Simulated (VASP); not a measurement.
# CdAu (P-6m2) in VASP: notebook

Runs on CdAu. Level: PBEsol. Tasks: single point.

Program: VASP 6.6.1. These are calculated values, not measurements. Logs are shortened: lines on timing, memory, paths and dates and some standing lists are left out, and cuts for length are marked.

## (1) The cell of the first run

It takes space group P-6m2 (No. 187, hexagonal). Conventional cell: a = 3.079 Å, b = 3.079 Å, c = 4.847 Å, α = 90.00°, β = 90.00°, γ = 120.00°. Cd (site symmetry -6m2) has 6 Au at 3.01 Å and 6 Cd at 3.08 Å within 4.0 Å. Au (site symmetry -6m2) has 6 Cd at 3.01 Å and 6 Au at 3.08 Å within 4.0 Å.

## (2) Single point, PBEsol

Contents of INCAR:

```
PREC     = Accurate       # precision mode
ENCUT    = 520            # plane-wave cutoff, eV
EDIFF    = 1E-6           # SCF threshold, eV
ISMEAR   = 0              # smearing method
SIGMA    = 0.15           # smearing width, eV
LREAL    = F              # projectors in reciprocal space
LASPH    = T              # aspherical terms in the spheres
NELM     = 80             # most SCF steps
ALGO     = Fast           # electronic algorithm
ISIF     = 2              # what is computed and relaxed
LWAVE    = F              # write WAVECAR
LCHARG   = F              # write CHGCAR
GGA      = PS             # functional
NBANDS   = 18             # bands
```

Contents of KPOINTS:

```
Automatic mesh
0
Gamma
  18 18 10
```

Contents of POSCAR:

```
CdAu
1.0
    3.0793000000      0.0000000000      0.0000000000
   -1.5396500000      2.6667520259      0.0000000000
    0.0000000000      0.0000000000      4.8470000000
Cd Au
1 1
Direct
    0.0000000000      0.0000000000      0.0000000000
    0.3333333333      0.6666666667      0.5000000000
```

Potentials or basis: VASP PAW PBE potentials, release 64 (Cd, Au).

Command:

```bash
$ cat potpaw_PBE.64/Cd/POTCAR potpaw_PBE.64/Au/POTCAR > POTCAR
$ mpirun -np 1 vasp_std > vasp.out
```

OUTCAR:

```text
PREC = Accurate
   ENCUT = 520
   EDIFF = 1E-6
   ISMEAR = 0
   LREAL = F
   LASPH = T
   NELM = 80
   ISIF = 2
   GGA = PS

 ion  position               nearest neighbor table
   1  0.000  0.000  0.000-   2 3.01   2 3.01   2 3.01   2 3.01   2 3.01   2 3.01
   2  0.333  0.667  0.500-   1 3.01   1 3.01   1 3.01   1 3.01   1 3.01   1 3.01

  LATTYP: Found a hexagonal cell.
 ALAT       =     3.0793000000
 C/A-ratio  =     1.5740590394

  Lattice vectors:

 A1 = (   3.0793000000,   0.0000000000,   0.0000000000)
 A2 = (  -1.5396500000,   2.6667520259,   0.0000000000)
 A3 = (   0.0000000000,   0.0000000000,   4.8470000000)

Analysis of symmetry for initial positions (statically):
=====================================================================
 Subroutine PRICEL returns:
 Original cell was already a primitive cell.

 Routine SETGRP: Setting up the symmetry group for a
 hexagonal supercell.

 Subroutine GETGRP returns: Found 12 space group operations
 (whereof 12 operations were pure point group operations)
 out of a pool of 24 trial point group operations.

The static configuration has the point symmetry D_3h.

Analysis of symmetry for dynamics (positions and initial velocities):
=====================================================================
 Subroutine PRICEL returns:
 Original cell was already a primitive cell.

 Routine SETGRP: Setting up the symmetry group for a
 hexagonal supercell.

 Subroutine GETGRP returns: Found 12 space group operations
 (whereof 12 operations were pure point group operations)
 out of a pool of 24 trial point group operations.

The dynamic configuration has the point symmetry D_3h.

 Subroutine INISYM returns: Found 12 space group operations
 (whereof 12 operations are pure point group operations),
 and found     1 'primitive' translations

----------------------------------------------------------------------------------------

                                     Primitive cell

  volume of cell :      39.8023

  direct lattice vectors                    reciprocal lattice vectors
     3.079300000  0.000000000  0.000000000     0.324749131  0.187493998  0.000000000
    -1.539650000  2.666752026  0.000000000     0.000000000  0.374987997  0.000000000
     0.000000000  0.000000000  4.847000000     0.000000000  0.000000000  0.206313183

  length of vectors
     3.079300000  3.079300000  4.847000000     0.374987997  0.374987997  0.206313183

  position of ions in fractional coordinates (direct lattice)
     0.000000000  0.000000000  0.000000000
     0.333333333  0.666666667  0.500000000

  ion indices of the primitive-cell ions
   primitive index   ion index
                 1           1
                 2           2

----------------------------------------------------------------------------------------

 KPOINTS: Automatic mesh

Automatic generation of k-mesh.
 Grid dimensions read from file:
 generate k-points for:   18   18   10

 Generating k-lattice:

  Cartesian coordinates                     Fractional coordinates (reciprocal lattice)
     0.018041618  0.010416333  0.000000000     0.055555556  0.000000000  0.000000000
     0.000000000  0.020832666  0.000000000     0.000000000  0.055555556  0.000000000
     0.000000000  0.000000000  0.020631318     0.000000000  0.000000000  0.100000000

  Length of vectors
     0.020832666  0.020832666  0.020631318

  Shift w.r.t. Gamma in fractional coordinates (k-lattice)
     0.000000000  0.000000000  0.000000000

 Subroutine IBZKPT returns following result:
 ===========================================

 Found    222 irreducible k-points:

 Following reciprocal coordinates:
            Coordinates               Weight
  0.000000  0.000000  0.000000      1.000000
  0.055556  0.000000  0.000000      6.000000
  0.111111  0.000000  0.000000      6.000000
  0.166667  0.000000  0.000000      6.000000
  0.222222  0.000000  0.000000      6.000000
  0.277778  0.000000  0.000000      6.000000
[... 16 lines left out ...]
  0.333333  0.111111  0.000000     12.000000
  0.388889  0.111111  0.000000     12.000000
 [... further k-points ...]
   k-points           NKPTS =    222   k-points in BZ     NKDIM =    222   number of bands    NBANDS=     18
   number of dos      NEDOS =    301   number of ions     NIONS =      2
   total plane-waves  NPLWV =  20736
   dimension x,y,z NGX =    24 NGY =   24 NGZ =   36
   dimension x,y,z NGXF=    48 NGYF=   48 NGZF=   72
   ions per type =               1   1
   NGX,Y,Z   is equivalent  to a cutoff of  12.96, 12.96, 12.35 a.u.
   NGXF,Y,Z  is equivalent  to a cutoff of  25.91, 25.91, 24.70 a.u.
 SYSTEM =  unknown system
   PREC   = accura    normal or accurate (medium, high low for compatibility)
   ISTART =      0    job   : 0-new  1-cont  2-samecut
   ICHARG =      2    charge: 1-file 2-atom 10-const
   ISPIN  =      1    spin polarized calculation?
   LNONCOLLINEAR =      F non collinear calculations
   LSORBIT =      F    spin-orbit coupling
   LASPH  =      T    aspherical Exc in radial PAW
   ENCUT  =  520.0 eV  38.22 Ry    6.18 a.u.   5.73  5.73  9.01*2*pi/ulx,y,z
   NELM   =     80;   NELMIN=  2; NELMDL= -5     # of ELM steps
   EDIFF  = 0.1E-05   stopping-criterion for ELM
   LREAL  =      F    real-space projection
   EDIFFG = 0.1E-04   stopping-criterion for IOM
   NSW    =      0    number of steps for IOM
   IBRION =     -1    ionic relax: 0-MD 1-quasi-New 2-CG
   NFREE  =      0    steps in history (QN), initial steepest desc. (CG)
   ISIF   =      2    stress and relaxation
   ISYM   =      2    0-nonsym 1-usesym 2-fastsym
   POTIM  = 0.5000    time-step for ionic-motion
   TEBEG  =    0.0;   TEEND  =   0.0 temperature during run
   PSTRESS=    0.0 pullay stress
   NELECT =      23.0000    total number of electrons
   NUPDOWN=      -1.0000    fix difference up-down
   EMIN   =  10.00;   EMAX   =-10.00  energy-range for DOS
   EFERMI =   0.00;   METHOD = LEGACY
   ISMEAR =     0;   SIGMA  =   0.15  broadening in eV -4-tet -1-fermi 0-gaus
   EFERMI_NEDOS =   21; number of points for ismear=-14 and -15
   IALGO  =     68    algorithm
   IMIX   =      4    mixing-type and parameters
     AMIX     =   0.40;   BMIX     =  1.00
     AMIX_MAG =   1.60;   BMIX_MAG =  1.00
  volume/ion in A,a.u.               =      19.90       134.30
  Fermi-wavevector in a.u.,A,eV,Ry     =   1.363583  2.576798 25.298107  1.859358
  Thomas-Fermi vector in A             =   2.489973
   LORBIT       =      0    0 simple, 1 ext, 2 COOP (PROOUT), +10 PAW based schemes
   GGA     = PS    functional components
   LHFCALC =     F    Hartree Fock is set to
   AEXX    =    0.0000 exact exchange contribution
   IVDW    =     0    specifies the selected vdW correction
   LEPSILON=     F    determine dielectric tensor
   LRPA    =     F    only Hartree local field effects (RPA)
 non-spin polarized calculation
 RMM-DIIS sequential band-by-band and
 Gauss-broadening in eV      SIGMA  =   0.15
  energy-cutoff  :      520.00
  volume of cell :       39.80
 maximum number of plane-waves:      1089
 NGX is ok and might be reduce to    24
   NGX = 11   NGY = 11   NGZ = 19

 number of electron      23.0000001 magnetization

 Free energy of the ion-electron system (eV)
  ---------------------------------------------------
  ext. energy  EPLUGINS =         0.00000000
  ---------------------------------------------------
  free energy    TOTEN  =        -5.26061896 eV

  energy without entropy =       -5.25144432  energy(sigma->0) =       -5.25603164

 E-fermi :   5.1349     XC(G=0): -11.8199

 val. band max:        5.1216247367   @ k =   0.4444   0.0556   0.0000
 cond. band min:       5.1429973852   @ k =   0.3889   0.0556   0.3000
 fundamental gap:      0.0213726485
 Fermi energy:         5.1349241788

 k-point     1 :       0.0000    0.0000    0.0000
  band No.  band energies     occupation
      1      -4.1359      2.00000
      2      -3.8303      2.00000
      3      -3.7210      2.00000
      4      -3.7210      2.00000
      5      -3.1966      2.00000
      6      -3.1966      2.00000
[... 10 lines left out ...]
     17      20.8300      0.00000
     18      21.4568      0.00000

 k-point     2 :       0.0556    0.0000    0.0000
  band No.  band energies     occupation
      1      -4.1103      2.00000
      2      -3.7735      2.00000
      3      -3.7162      2.00000
      4      -3.6973      2.00000
      5      -3.2209      2.00000
      6      -3.2025      2.00000
[... 10 lines left out ...]
     17      21.0498      0.00000
     18      21.5068      0.00000

 k-point     3 :       0.1111    0.0000    0.0000
  band No.  band energies     occupation
      1      -4.0487      2.00000
      2      -3.7836      2.00000
      3      -3.6282      2.00000
      4      -3.5097      2.00000
      5      -3.2900      2.00000
      6      -3.2195      2.00000
[... 10 lines left out ...]
     17      21.4322      0.00000
     18      21.5444      0.00000

 k-point     4 :       0.1667    0.0000    0.0000
  band No.  band energies     occupation
      1      -4.0001      2.00000
      2      -3.8018      2.00000
      3      -3.5206      2.00000
      4      -3.3933      2.00000
      5      -3.2455      2.00000
      6      -3.1226      2.00000
[... 375 lines left out ...]
      4      -3.3870      2.00000
      5      -3.1765      2.00000
      6      -0.9974      2.00000
[... 10 lines left out ...]
     17      16.4565      0.00000
     18      18.7987      0.00000

 k-point    23 :       0.3333    0.1111    0.0000
  band No.  band energies     occupation
      1      -4.1650      2.00000
      2      -3.8344      2.00000
      3      -3.4735      2.00000
      4      -3.4179      2.00000
      5      -3.0827      2.00000
      6      -0.4454      2.00000
[... 10 lines left out ...]
     17      15.2700      0.00000
     18      18.3976      0.00000

 k-point    24 :       0.3889    0.1111    0.0000
  band No.  band energies     occupation
      1      -4.2084      2.00000
      2      -3.8850      2.00000
      3      -3.4378      2.00000
      4      -3.4141      2.00000
      5      -3.0203      2.00000
      6      -0.2297      2.00000
[... 10 lines left out ...]
     17      14.2871      0.00000
     18      18.1583      0.00000

 [... further k-points ...]

------------------------ aborting loop because EDIFF is reached ----------------------------------------

  FORCE on cell =-STRESS in cart. coord.  units (eV):
  Direction    XX          YY          ZZ          XY          YZ          ZX
  --------------------------------------------------------------------------------------
  -------------------------------------------------------------------------------------
  Total       -1.7013125     -1.7013125     -2.4776518      0.0000000      0.0000000      0.0000000
  in kB      -68.4836709    -68.4836709    -99.7339921      0.0000000      0.0000000      0.0000000
  external PRESSURE =     -78.9004447 kB  Pullay stress =       0.0000000 kB

 VOLUME and BASIS-vectors are now :
 -----------------------------------------------------------------------------
  energy-cutoff  :      520.00
  volume of cell :       39.80
      direct lattice vectors                 reciprocal lattice vectors
     3.079300000  0.000000000  0.000000000     0.324749131  0.187493998  0.000000000
    -1.539650000  2.666752026  0.000000000     0.000000000  0.374987997  0.000000000
     0.000000000  0.000000000  4.847000000     0.000000000  0.000000000  0.206313183

 POSITION                                       TOTAL-FORCE (eV/Angst)
 -----------------------------------------------------------------------------------
      0.00000      0.00000      0.00000        -0.000000      0.000000      0.000000
     -0.00000      1.77783      2.42350         0.000000      0.000000      0.000000
 -----------------------------------------------------------------------------------
    total drift:                               -0.000000      0.000000     -0.000000

  FREE ENERGIE OF THE ION-ELECTRON SYSTEM (eV)
  ---------------------------------------------------
  free  energy   TOTEN  =        -5.2606189635 eV

  energy  without entropy=       -5.2514443184  energy(sigma->0) =       -5.25603164
```

Wall time 72 s (1 thread of AMD EPYC 9R45 (Zen 5), shared host); peak memory 0.25 GiB.

What came out:

- Free energy: -5.2606 eV
- Pressure: -7.9 GPa
- Band gap on the k mesh: zero (an odd number of electrons rules out a gap without spin polarisation)

Caveat: the cell stands under tension; the PAW data sets were made with another functional, which shifts forces and pressure a little; spin-orbit coupling is left out, which moves the levels of the heavy elements.

## (3) Single point, PBEsol

This run uses another cell than the first one, of 20.04 Å³/atom.

Contents of INCAR:

```
PREC = Accurate
ENCUT = 520
EDIFF = 1E-6
ISMEAR = 0
SIGMA = 0.15
LREAL = F
LASPH = T
NELM = 100
ALGO = Fast
ISIF = 2
LWAVE = F
LCHARG = T
GGA = PS
LELF = T
LVHAR = T
NBANDS = 18
```

Contents of KPOINTS:

```
regular mesh
0
Gamma
  18 18 10
```

Contents of POSCAR:

```
CdAu
1.0
    3.1298000000      0.0000000000      0.0000000000
   -1.5649000000      2.7104863088      0.0000000000
    0.0000000000      0.0000000000      4.7242000000
Cd Au
1 1
Direct
    0.0000000000      0.0000000000      0.0000000000
    0.3333333333      0.6666666667      0.5000000000
```

Potentials or basis: VASP PAW PBE potentials, release 64 (Cd, Au).

Command:

```bash
$ cat potpaw_PBE.64/Cd/POTCAR potpaw_PBE.64/Au/POTCAR > POTCAR
$ mpirun -np 1 vasp_std > vasp.out
```

OUTCAR:

```text
PREC = Accurate
   ENCUT = 520
   EDIFF = 1E-6
   ISMEAR = 0
   LREAL = F
   LASPH = T
   NELM = 100
   ISIF = 2
   GGA = PS

 ion  position               nearest neighbor table
   1  0.000  0.000  0.000-   2 2.97   2 2.97   2 2.97   2 2.97   2 2.97   2 2.97
   2  0.333  0.667  0.500-   1 2.97   1 2.97   1 2.97   1 2.97   1 2.97   1 2.97

  LATTYP: Found a hexagonal cell.
 ALAT       =     3.1298000000
 C/A-ratio  =     1.5094255224

  Lattice vectors:

[... 690 lines left out ...]

 [... further k-points ...]

------------------------ aborting loop because EDIFF is reached ----------------------------------------

  FORCE on cell =-STRESS in cart. coord.  units (eV):
  Direction    XX          YY          ZZ          XY          YZ          ZX
  --------------------------------------------------------------------------------------
  -------------------------------------------------------------------------------------
  Total       -1.7908403     -1.7908403     -2.2849091      0.0000000     -0.0000000      0.0000000
  in kB      -71.5937899    -71.5937899    -91.3455581      0.0000000     -0.0000000      0.0000000
  external PRESSURE =     -78.1777126 kB  Pullay stress =       0.0000000 kB

 VOLUME and BASIS-vectors are now :
 -----------------------------------------------------------------------------
  energy-cutoff  :      520.00
  volume of cell :       40.08
      direct lattice vectors                 reciprocal lattice vectors
     3.129800000  0.000000000  0.000000000     0.319509234  0.184468742  0.000000000
    -1.564900000  2.710486309  0.000000000     0.000000000  0.368937484  0.000000000
     0.000000000  0.000000000  4.724200000     0.000000000  0.000000000  0.211676051

 POSITION                                       TOTAL-FORCE (eV/Angst)
 -----------------------------------------------------------------------------------
      0.00000      0.00000      0.00000         0.000000      0.000000      0.000000
     -0.00000      1.80699      2.36210        -0.000000     -0.000000      0.000000
 -----------------------------------------------------------------------------------
    total drift:                               -0.000000      0.000000     -0.000000

  FREE ENERGIE OF THE ION-ELECTRON SYSTEM (eV)
  ---------------------------------------------------
  free  energy   TOTEN  =        -5.2648943377 eV

  energy  without entropy=       -5.2563016843  energy(sigma->0) =       -5.26059801
```

Run time: 73 s. Hardware: 1 thread of AMD EPYC 9R45 (Zen 5), shared host; peak memory 0.26 GiB.

Results:

| Property | Result |
| --- | --- |
| Free energy | -5.2649 eV |
| Pressure | -7.8 GPa |
| Band gap on the k mesh | zero (an odd number of electrons rules out a gap without spin polarisation) |

Caveat: the cell stands under tension; the PAW data sets were made with another functional, which shifts forces and pressure a little; spin-orbit coupling is left out, which moves the levels of the heavy elements.
